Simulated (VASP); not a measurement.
# LiZn (Fd-3m) in VASP: a series of runs, part 2 of 2

VASP 6.6.1. The steps go on from the part before.

### 5 Single point, PBEsol (14.29 Å³/atom)

This run uses another cell than the first one, of 14.29 Å³/atom.

INCAR

```
PREC = Accurate
ENCUT = 520
EDIFF = 1E-7
ISMEAR = 0
SIGMA = 0.1
LREAL = F
LASPH = T
NELM = 100
ALGO = Fast
ISIF = 2
LWAVE = F
LCHARG = F
GGA = PS
NBANDS = 23
```

KPOINTS

```
regular mesh
0
Gamma
  12 12 12
```

POSCAR

```
LiZn
1.0
    0.0000000000      3.0572912987      3.0572912987
    3.0572912987      0.0000000000      3.0572912987
    3.0572912987      3.0572912987      0.0000000000
Li Zn
2 2
Direct
    0.0000000000      0.0000000000      0.0000000000
    0.2500000000      0.2500000000      0.2500000000
    0.5000000000      0.5000000000      0.5000000000
    0.7500000000      0.7500000000      0.7500000000
```

Started as:

```console
cat potpaw_PBE.64/Li_sv/POTCAR potpaw_PBE.64/Zn/POTCAR > POTCAR
mpirun -np 1 vasp_std > vasp.out
```

Wall time 4.2 min (1 thread of Intel Xeon 8259CL, shared host); peak memory 0.23 GiB.

Results (log left out):

```
Free energy            : -7.9022 eV
Band gap on the k mesh : zero (bands 15 and 16 overlap by 5.04 eV)
```

Levels at points of the mesh, in eV from the Fermi level:
```
           k point  band 11  band 12  band 13  band 14  band 15  band 16  band 17  band 18  band 19  band 20
(0.00, 0.00, 0.00)    -6.90    -6.69    -6.69     3.50     3.50     3.50     3.63     3.63     3.63     5.29
(0.50, 0.00, 0.00)    -6.72    -6.72    -5.48    -3.79     1.80     1.80     3.16     3.16     3.68     7.18
(0.50, 0.50, 0.00)    -6.69    -6.69    -4.13    -4.13    -1.00    -1.00     2.79     2.79    10.51    10.51
```

Caveat: the cutoff is under 1.25 times the usual one of these potentials, so pressure, stress and relaxed cells hold a basis-set (Pulay) error; the PAW data sets were made with another functional, which shifts forces and pressure a little.

### 6 Single point, PBEsol (14.70 Å³/atom)

This run uses another cell than the first one, of 14.70 Å³/atom.

INCAR

```
SYSTEM = LiZn
PREC     = Accurate       ! precision mode
ENCUT    = 520            ! plane-wave cutoff, eV
EDIFF    = 1E-7           ! SCF threshold, eV
ISMEAR   = 0              ! smearing method
SIGMA    = 0.1            ! smearing width, eV
LREAL    = .False.        ! projectors in reciprocal space
LASPH    = .True.         ! aspherical terms in the spheres
NELM     = 60             ! most SCF steps
ALGO     = Normal         ! electronic algorithm
ISIF     = 2              ! what is computed and relaxed
LWAVE    = .False.        ! write WAVECAR
LCHARG   = .False.        ! write CHGCAR
GGA      = PS             ! functional
NBANDS   = 23             ! bands
```

KPOINTS

```
Automatic mesh
0
Gamma
  12 12 12
  0 0 0
```

POSCAR

```
LiZn
1.0
    0.0000000000      3.0866901339      3.0866901339
    3.0866901339      0.0000000000      3.0866901339
    3.0866901339      3.0866901339      0.0000000000
Li Zn
2 2
Direct
    0.0000000000      0.0000000000      0.0000000000
    0.2500000000      0.2500000000      0.2500000000
    0.5000000000      0.5000000000      0.5000000000
    0.7500000000      0.7500000000      0.7500000000
```

Potentials or basis: VASP PAW PBE potentials, release 64 (Li_sv, Zn).

Started as:

```console
cat potpaw_PBE.64/Li_sv/POTCAR potpaw_PBE.64/Zn/POTCAR > POTCAR
mpirun -np 1 vasp_std > vasp.out
```

OUTCAR:

```text
SYSTEM = LiZn
   PREC = Accurate
   ENCUT = 520
   EDIFF = 1E-7
   ISMEAR = 0
   LREAL = .False.
   LASPH = .True.
   NELM = 60
   ISIF = 2
   GGA = PS

 ion  position               nearest neighbor table
   1  0.000  0.000  0.000-   4 2.67   4 2.67   4 2.67   4 2.67
   2  0.250  0.250  0.250-   3 2.67   3 2.67   3 2.67   3 2.67
   3  0.500  0.500  0.500-   2 2.67   4 2.67   2 2.67   2 2.67   2 2.67   4 2.67   4 2.67   4 2.67

   4  0.750  0.750  0.750-   1 2.67   3 2.67   3 2.67   3 2.67   3 2.67   1 2.67   1 2.67   1 2.67

  LATTYP: Found a face centered cubic cell.
 ALAT       =     6.1733802678
[... 824 lines left out ...]
  --------------------------------------------------------------------------------------
  -------------------------------------------------------------------------------------
  Total       -0.8686481     -0.8686481     -0.8686481     -0.0000000     -0.0000000      0.0000000
  in kB      -23.6616686    -23.6616686    -23.6616686     -0.0000000     -0.0000000      0.0000000
  external PRESSURE =     -23.6616686 kB  Pullay stress =       0.0000000 kB

 VOLUME and BASIS-vectors are now :
 -----------------------------------------------------------------------------
  energy-cutoff  :      520.00
  volume of cell :       58.82
      direct lattice vectors                 reciprocal lattice vectors
     0.000000000  3.086690134  3.086690134    -0.161985809  0.161985809  0.161985809
     3.086690134  0.000000000  3.086690134     0.161985809 -0.161985809  0.161985809
     3.086690134  3.086690134  0.000000000     0.161985809  0.161985809 -0.161985809

 POSITION                                       TOTAL-FORCE (eV/Angst)
 -----------------------------------------------------------------------------------
      0.00000      0.00000      0.00000         0.000000      0.000000      0.000000
      1.54335      1.54335      1.54335        -0.000000     -0.000000     -0.000000
      3.08669      3.08669      3.08669        -0.000000     -0.000000      0.000000
      4.63004      4.63004      4.63004         0.000000      0.000000     -0.000000
 -----------------------------------------------------------------------------------
    total drift:                                0.000000     -0.000000      0.000000

  FREE ENERGIE OF THE ION-ELECTRON SYSTEM (eV)
  ---------------------------------------------------
  free  energy   TOTEN  =        -7.8844294844 eV

  energy  without entropy=       -7.8768033459  energy(sigma->0) =       -7.88061642
```

stdout:

```text
POSCAR found type information on POSCAR LiZn
 POSCAR found :  2 types and       4 ions
 scaLAPACK will be used
 -----------------------------------------------------------------------------
|                                                                             |
|                                                                             |
|     You enforced a specific xc type in the INCAR file but a different       |
|     I HOPE YOU KNOW WHAT YOU ARE DOING!                                     |
|                                                                             |
 -----------------------------------------------------------------------------

 LDA part: xc-table for (Slater+PW92), standard interpolation
 POSCAR, INCAR and KPOINTS ok, starting setup
 FFT: planning ... GRIDC
 FFT: planning ... GRID_SOFT
 FFT: planning ... GRID
 WAVECAR not read
 entering main loop
```

It took 2.1 min on 1 thread of Intel Xeon 8259CL, shared host; peak memory 0.23 GiB.

Results:

| Item | Value |
| --- | --- |
| Free energy | -7.8844 eV |
| Band gap on the k mesh | zero (bands 15 and 16 overlap by 4.94 eV) |

Levels at points of the mesh, in eV from the Fermi level:
| k point | band 12 | band 13 | band 14 | band 15 | band 16 | band 17 | band 18 | band 19 |
| --- | --- | --- | --- | --- | --- | --- | --- | --- |
| (0.00, 0.00, 0.00) | -6.68 | -6.68 | 3.44 | 3.44 | 3.44 | 3.57 | 3.57 | 3.57 |
| (0.50, 0.00, 0.00) | -6.70 | -5.43 | -3.73 | 1.77 | 1.77 | 3.11 | 3.11 | 3.51 |
| (0.50, 0.50, 0.00) | -6.67 | -4.09 | -4.09 | -0.95 | -0.95 | 2.68 | 2.68 | 10.30 |

Caveat: the cutoff is under 1.25 times the usual one of these potentials, so pressure, stress and relaxed cells hold a basis-set (Pulay) error; the PAW data sets were made with another functional, which shifts forces and pressure a little.

### 7 Summary

```tsv
cell	gap on the mesh (eV)
a = 4.194 Å, angles 60.0°, 4 atoms	none
a = 4.238 Å, angles 60.0°, 4 atoms	none
a = 4.281 Å, angles 60.0°, 4 atoms	none
a = 4.324 Å, angles 60.0°, 4 atoms	none
a = 4.365 Å, angles 60.0°, 4 atoms	none
```

Alike in all rows: task single point; level PBEsol; potentials or basis VASP PAW PBE potentials, release 64 (Li_sv, Zn); no spin polarisation; k mesh 12 × 12 × 12; cutoff (eV) 520; smearing gaussian 0.1 eV.

Caveats: the cutoff is under 1.25 times the usual one of these potentials, so pressure, stress and relaxed cells hold a basis-set (Pulay) error; the PAW data sets were made with another functional, which shifts forces and pressure a little.

Total energies depend on the potentials used, so only differences within one code and one set of settings carry meaning.
